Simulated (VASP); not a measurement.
# Li (Im-3m) in VASP: further runs

Runs on Li. Level: PBE. Tasks: single point.

Everything below comes from runs of VASP 6.6.1. Logs are shortened: lines on timing, memory, paths and dates and some standing lists are left out, and cuts for length are marked.

**1. The undisturbed crystal**

It takes space group Im-3m (No. 229, cubic). The conventional cell has a = 3.500 Å, b = 3.500 Å, c = 3.500 Å, α = 90.00°, β = 90.00°, γ = 90.00°. Li (site symmetry m-3m) has 8 Li at 3.03 Å as nearest neighbours.

**2. Single point, PBE (volume scaled by 1.06)**

Contents of INCAR:

```
SYSTEM = Li
PREC = Accurate ; ENCUT = 520
EDIFF = 1E-7 ; ISMEAR = -1
SIGMA = 0.08 ; LREAL = .False.
LASPH = .True. ; NELM = 60
ALGO = Normal ; ISIF = 2
LWAVE = .False. ; LCHARG = .True.
GGA = PE ; LELF = .True.
LVHAR = .True. ; NBANDS = 8
```

Contents of KPOINTS:

```
Automatic mesh
0
Gamma
  15 15 15
  0 0 0
```

Contents of POSCAR:

```
Li
1.0
   -1.7843224392      1.7843224392      1.7843224392
    1.7843224392     -1.7843224392      1.7843224392
    1.7843224392      1.7843224392     -1.7843224392
Li
1
Direct
    0.0000000000      0.0000000000      0.0000000000
```

Potentials or basis: VASP PAW PBE potentials, release 64 (Li_sv).

The run is started by

```
$ cat potpaw_PBE.64/Li_sv/POTCAR > POTCAR
$ mpirun -np 1 vasp_std > vasp.out
```

OUTCAR:

```text
SYSTEM = Li
   PREC = Accurate
   ENCUT = 520
   EDIFF = 1E-7
   ISMEAR = -1
   LREAL = .False.
   LASPH = .True.
   NELM = 60
   ISIF = 2
   GGA = PE

 ion  position               nearest neighbor table
   1  0.000  0.000  0.000-

  LATTYP: Found a body centered cubic cell.
 ALAT       =     3.5686448784

  Lattice vectors:

 A1 = (  -1.7843224392,   1.7843224392,   1.7843224392)
 A2 = (   1.7843224392,  -1.7843224392,   1.7843224392)
 A3 = (   1.7843224392,   1.7843224392,  -1.7843224392)

Analysis of symmetry for initial positions (statically):
=====================================================================
 Subroutine PRICEL returns:
 Original cell was already a primitive cell.

 Routine SETGRP: Setting up the symmetry group for a
 body centered cubic supercell.

 Subroutine GETGRP returns: Found 48 space group operations
 (whereof 48 operations were pure point group operations)
 out of a pool of 48 trial point group operations.

The static configuration has the point symmetry O_h .

Analysis of symmetry for dynamics (positions and initial velocities):
=====================================================================
 Subroutine PRICEL returns:
 Original cell was already a primitive cell.

 Routine SETGRP: Setting up the symmetry group for a
 body centered cubic supercell.

 Subroutine GETGRP returns: Found 48 space group operations
 (whereof 48 operations were pure point group operations)
 out of a pool of 48 trial point group operations.

The dynamic configuration has the point symmetry O_h .

 Subroutine INISYM returns: Found 48 space group operations
 (whereof 48 operations are pure point group operations),
 and found     1 'primitive' translations

----------------------------------------------------------------------------------------

                                     Primitive cell

  volume of cell :      22.7237

  direct lattice vectors                    reciprocal lattice vectors
    -1.784322439  1.784322439  1.784322439     0.000000000  0.280218412  0.280218412
     1.784322439 -1.784322439  1.784322439     0.280218412  0.000000000  0.280218412
     1.784322439  1.784322439 -1.784322439     0.280218412  0.280218412  0.000000000

  length of vectors
     3.090537122  3.090537122  3.090537122     0.396288678  0.396288678  0.396288678

  position of ions in fractional coordinates (direct lattice)
     0.000000000  0.000000000  0.000000000

  ion indices of the primitive-cell ions
   primitive index   ion index
                 1           1

----------------------------------------------------------------------------------------

 KPOINTS: Automatic mesh

Automatic generation of k-mesh.
 Grid dimensions read from file:
 generate k-points for:   15   15   15

 Generating k-lattice:

  Cartesian coordinates                     Fractional coordinates (reciprocal lattice)
     0.000000000  0.018681227  0.018681227     0.066666667  0.000000000  0.000000000
     0.018681227  0.000000000  0.018681227     0.000000000  0.066666667  0.000000000
     0.018681227  0.018681227  0.000000000     0.000000000  0.000000000  0.066666667

  Length of vectors
     0.026419245  0.026419245  0.026419245

  Shift w.r.t. Gamma in fractional coordinates (k-lattice)
     0.000000000  0.000000000  0.000000000

 Subroutine IBZKPT returns following result:
 ===========================================

 Found    120 irreducible k-points:

 Following reciprocal coordinates:
            Coordinates               Weight
  0.000000  0.000000  0.000000      1.000000
  0.066667  0.000000  0.000000     12.000000
  0.133333  0.000000  0.000000     12.000000
  0.200000  0.000000  0.000000     12.000000
  0.266667  0.000000  0.000000     12.000000
  0.333333  0.000000  0.000000     12.000000
[... 16 lines left out ...]
  0.333333  0.200000 -0.000000     48.000000
  0.400000  0.200000 -0.000000     24.000000
 [... further k-points ...]
   k-points           NKPTS =    120   k-points in BZ     NKDIM =    120   number of bands    NBANDS=      8
   number of dos      NEDOS =    301   number of ions     NIONS =      1
   total plane-waves  NPLWV =  13824
   dimension x,y,z NGX =    24 NGY =   24 NGZ =   24
   dimension x,y,z NGXF=    48 NGYF=   48 NGZF=   48
   ions per type =               1
   NGX,Y,Z   is equivalent  to a cutoff of  12.91, 12.91, 12.91 a.u.
   NGXF,Y,Z  is equivalent  to a cutoff of  25.82, 25.82, 25.82 a.u.
 SYSTEM =  Li
   PREC   = accura    normal or accurate (medium, high low for compatibility)
   ISTART =      0    job   : 0-new  1-cont  2-samecut
   ICHARG =      2    charge: 1-file 2-atom 10-const
   ISPIN  =      1    spin polarized calculation?
   LNONCOLLINEAR =      F non collinear calculations
   LSORBIT =      F    spin-orbit coupling
   LASPH  =      T    aspherical Exc in radial PAW
   ENCUT  =  520.0 eV  38.22 Ry    6.18 a.u.   5.75  5.75  5.75*2*pi/ulx,y,z
   NELM   =     60;   NELMIN=  2; NELMDL= -5     # of ELM steps
   EDIFF  = 0.1E-06   stopping-criterion for ELM
   LREAL  =      F    real-space projection
   EDIFFG = 0.1E-05   stopping-criterion for IOM
   NSW    =      0    number of steps for IOM
   IBRION =     -1    ionic relax: 0-MD 1-quasi-New 2-CG
   NFREE  =      0    steps in history (QN), initial steepest desc. (CG)
   ISIF   =      2    stress and relaxation
   ISYM   =      2    0-nonsym 1-usesym 2-fastsym
   POTIM  = 0.5000    time-step for ionic-motion
   TEBEG  =    0.0;   TEEND  =   0.0 temperature during run
   PSTRESS=    0.0 pullay stress
   NELECT =       3.0000    total number of electrons
   NUPDOWN=      -1.0000    fix difference up-down
   EMIN   =  10.00;   EMAX   =-10.00  energy-range for DOS
   EFERMI =   0.00;   METHOD = LEGACY
   ISMEAR =    -1;   SIGMA  =   0.08  broadening in eV -4-tet -1-fermi 0-gaus
   EFERMI_NEDOS =   21; number of points for ismear=-14 and -15
   IALGO  =     38    algorithm
   IMIX   =      4    mixing-type and parameters
     AMIX     =   0.40;   BMIX     =  1.00
     AMIX_MAG =   1.60;   BMIX_MAG =  1.00
  volume/ion in A,a.u.               =      22.72       153.35
  Fermi-wavevector in a.u.,A,eV,Ry     =   0.833595  1.575267  9.454431  0.694881
  Thomas-Fermi vector in A             =   1.946846
   LORBIT       =      0    0 simple, 1 ext, 2 COOP (PROOUT), +10 PAW based schemes
   GGA     = PE    functional components
   LHFCALC =     F    Hartree Fock is set to
   AEXX    =    0.0000 exact exchange contribution
   IVDW    =     0    specifies the selected vdW correction
   LEPSILON=     F    determine dielectric tensor
   LRPA    =     F    only Hartree local field effects (RPA)
 non-spin polarized calculation
  energy-cutoff  :      520.00
  volume of cell :       22.72
 maximum number of plane-waves:       627
   NGX = 11   NGY = 11   NGZ = 11

 number of electron       3.0000004 magnetization

 Free energy of the ion-electron system (eV)
  ---------------------------------------------------
  ext. energy  EPLUGINS =         0.00000000
  ---------------------------------------------------
  free energy    TOTEN  =        -1.89878551 eV

  energy without entropy =       -1.88755311  energy(sigma->0) =       -1.89316931

 E-fermi :   0.3464     XC(G=0):  -6.7721

 val. band max:        0.2761933631   @ k =  -0.3333   0.3333   0.2667
 cond. band min:       0.3615605660   @ k =   0.2000   0.2000   0.1333
 fundamental gap:      0.0853672029
 Fermi energy:         0.3463530918

 k-point     1 :       0.0000    0.0000    0.0000
  band No.  band energies     occupation
      1     -46.4082      2.00000
      2      -3.0867      2.00000
      3      13.7750      0.00000
      4      13.7750      0.00000
      5      13.7750      0.00000
      6      18.3200      0.00000
      7      18.3200      0.00000
      8      18.3200      0.00000

 k-point     2 :       0.0667    0.0000    0.0000
  band No.  band energies     occupation
      1     -46.4076      2.00000
      2      -3.0060      2.00000
      3      13.2538      0.00000
      4      13.3941      0.00000
      5      13.6443      0.00000
      6      17.1680      0.00000
      7      17.3550      0.00000
      8      18.5331      0.00000

 k-point     3 :       0.1333    0.0000    0.0000
  band No.  band energies     occupation
      1     -46.4061      2.00000
      2      -2.7641      2.00000
      3      11.7605      0.00000
      4      12.5989      0.00000
      5      13.2767      0.00000
      6      16.1529      0.00000
      7      16.1965      0.00000
      8      18.1749      0.00000

 k-point     4 :       0.2000    0.0000    0.0000
  band No.  band energies     occupation
      1     -46.4039      2.00000
      2      -2.3612      2.00000
      3       9.8221      0.00000
      4      11.7693      0.00000
      5      12.7658      0.00000
      6      15.1228      0.00000
      7      15.8329      0.00000
      8      18.2736      0.00000

 k-point     5 :       0.2667    0.0000    0.0000
  band No.  band energies     occupation
      1     -46.4014      2.00000
      2      -1.7999      2.00000
      3       7.8707      0.00000
      4      11.0489      0.00000
      5      12.2383      0.00000
      6      14.2925      0.00000
      7      15.7517      0.00000
      8      18.7307      0.00000
[... 177 lines left out ...]
 k-point    22 :       0.2667    0.2000    0.0000
  band No.  band energies     occupation
      1     -46.3966      2.00000
      2      -0.1246      1.99447
      3       5.3466      0.00000
      4       7.4717      0.00000
      5      10.5005      0.00000
      6      16.2302      0.00000
      7      17.0224      0.00000
      8      20.3987      0.00000

 k-point    23 :       0.3333    0.2000   -0.0000
  band No.  band energies     occupation
      1     -46.3954      2.00000
      2       0.7443      0.01373
      3       4.0018      0.00000
      4       7.1343      0.00000
      5      10.2782      0.00000
      6      16.2678      0.00000
      7      17.5586      0.00000
      8      20.3491      0.00000

 k-point    24 :       0.4000    0.2000   -0.0000
  band No.  band energies     occupation
      1     -46.3950      2.00000
      2       1.2868      0.00002
      3       3.2925      0.00000
      4       7.0279      0.00000
      5      10.2028      0.00000
      6      16.2662      0.00000
      7      17.8914      0.00000
      8      19.9839      0.00000

 [... further k-points ...]
[... 5 lines left out ...]
  --------------------------------------------------------------------------------------
  -------------------------------------------------------------------------------------
  Total       -0.1931158     -0.1931158     -0.1931158     -0.0000000      0.0000000     -0.0000000
  in kB      -13.6159647    -13.6159647    -13.6159647     -0.0000000      0.0000000     -0.0000000
  external PRESSURE =     -13.6159647 kB  Pullay stress =       0.0000000 kB

 VOLUME and BASIS-vectors are now :
 -----------------------------------------------------------------------------
  energy-cutoff  :      520.00
  volume of cell :       22.72
      direct lattice vectors                 reciprocal lattice vectors
    -1.784322439  1.784322439  1.784322439     0.000000000  0.280218412  0.280218412
     1.784322439 -1.784322439  1.784322439     0.280218412  0.000000000  0.280218412
     1.784322439  1.784322439 -1.784322439     0.280218412  0.280218412  0.000000000

 POSITION                                       TOTAL-FORCE (eV/Angst)
 -----------------------------------------------------------------------------------
      0.00000      0.00000      0.00000         0.000000      0.000000      0.000000
 -----------------------------------------------------------------------------------
    total drift:                                0.000000      0.000000     -0.000000

  FREE ENERGIE OF THE ION-ELECTRON SYSTEM (eV)
  ---------------------------------------------------
  free  energy   TOTEN  =        -1.8987855101 eV

  energy  without entropy=       -1.8875531127  energy(sigma->0) =       -1.89316931
```

It took 9.6 s on 1 thread of Intel Xeon Platinum 8488C (Sapphire Rapids), shared host; peak memory 0.13 GiB.

Results:

* Free energy: -1.8988 eV
* Band gap on the k mesh: none (metal or under the smearing width)

Caveat: the cutoff is under 1.25 times the usual one of these potentials, so pressure, stress and relaxed cells hold a basis-set (Pulay) error.

**3. Single point, PBE (z stretched by +4 % at fixed volume)**

Contents of INCAR:

```
PREC = Accurate ; ENCUT = 520
EDIFF = 1E-6 ; ISMEAR = -1
SIGMA = 0.08 ; LREAL = False
LASPH = True ; NELM = 60
ALGO = Normal ; ISIF = 2
LWAVE = False ; LCHARG = False
GGA = PE ; NBANDS = 8
```

Contents of KPOINTS:

```
Automatic mesh
0
Gamma
  15 15 15
```

Contents of POSCAR:

```
Li
1.0
   -1.7160161825      1.7160161825      1.8200000000
    1.7160161825     -1.7160161825      1.8200000000
    1.7160161825      1.7160161825     -1.8200000000
Li
1
Direct
    0.0000000000      0.0000000000      0.0000000000
```

Potentials or basis: VASP PAW PBE potentials, release 64 (Li_sv).

The run is started by

```
$ cat potpaw_PBE.64/Li_sv/POTCAR > POTCAR
$ mpirun -np 1 vasp_std > vasp.out
```

Run time: 11 s. Hardware: 1 thread of Intel Xeon Platinum 8488C (Sapphire Rapids), shared host; peak memory 0.15 GiB.

Results (log left out):

```yaml
Free_energy: -1.9069 eV
Band_gap_on_the_k_mesh: none (metal or under the smearing width)
```

Levels at points of the mesh, in eV from the Fermi level:
```csv
k point,band 1,band 2,band 3,band 4,band 5,band 6,band 7
"(0.00, 0.00, 0.00)",-46.65,-3.52,13.83,14.05,14.05,18.25,18.25
```

Caveat: the cutoff is under 1.25 times the usual one of these potentials, so pressure, stress and relaxed cells hold a basis-set (Pulay) error.

**4. Single point, PBE (volume scaled by 0.94)**

Contents of INCAR:

```
SYSTEM = Li
  PREC = Accurate
  ENCUT = 520
  EDIFF = 1E-6
  ISMEAR = -1
  SIGMA = 0.08
  LREAL = .False.
  LASPH = .True.
  NELM = 60
  ALGO = Normal
  ISIF = 2
  LWAVE = .False.
  LCHARG = .True.
  GGA = PE
  LELF = .True.
  LVHAR = .True.
  NBANDS = 8
```

Contents of KPOINTS:

```
regular mesh
0
Gamma
  15 15 15
  0 0 0
```

Contents of POSCAR:

```
Li
1.0
   -1.7142756902      1.7142756902      1.7142756902
    1.7142756902     -1.7142756902      1.7142756902
    1.7142756902      1.7142756902     -1.7142756902
Li
1
Direct
    0.0000000000      0.0000000000      0.0000000000
```

The run is started by

```
$ cat potpaw_PBE.64/Li_sv/POTCAR > POTCAR
$ mpirun -np 1 vasp_std > vasp.out
```

Run time: 12 s. Hardware: 1 thread of Intel Xeon 6975P-C, shared host; peak memory 0.14 GiB.

Results (log left out):

```yaml
Free_energy: -1.9090 eV
Band_gap_on_the_k_mesh: none (metal or under the smearing width)
```

Levels at points of the mesh, in eV from the Fermi level:
```csv
k point,band 1,band 2,band 3,band 4
"(0.00, 0.00, 0.00)",-46.55,-3.60,14.63,14.63
```

Caveat: the cutoff is under 1.25 times the usual one of these potentials, so pressure, stress and relaxed cells hold a basis-set (Pulay) error.

**5. The runs side by side**

| cell | gap on the mesh (eV) |
| --- | --- |
| volume scaled by 1.06 | none |
| z stretched by +4 % at fixed volume | none |
| volume scaled by 0.94 | none |

Alike in all rows: task single point; level PBE; potentials or basis VASP PAW PBE potentials, release 64 (Li_sv); no spin polarisation; k mesh 15 × 15 × 15; cutoff (eV) 520; smearing fermi-dirac 0.08 eV.

Caveats: the cutoff is under 1.25 times the usual one of these potentials, so pressure, stress and relaxed cells hold a basis-set (Pulay) error.

Total energies depend on the potentials used, so only differences within one code and one set of settings carry meaning.
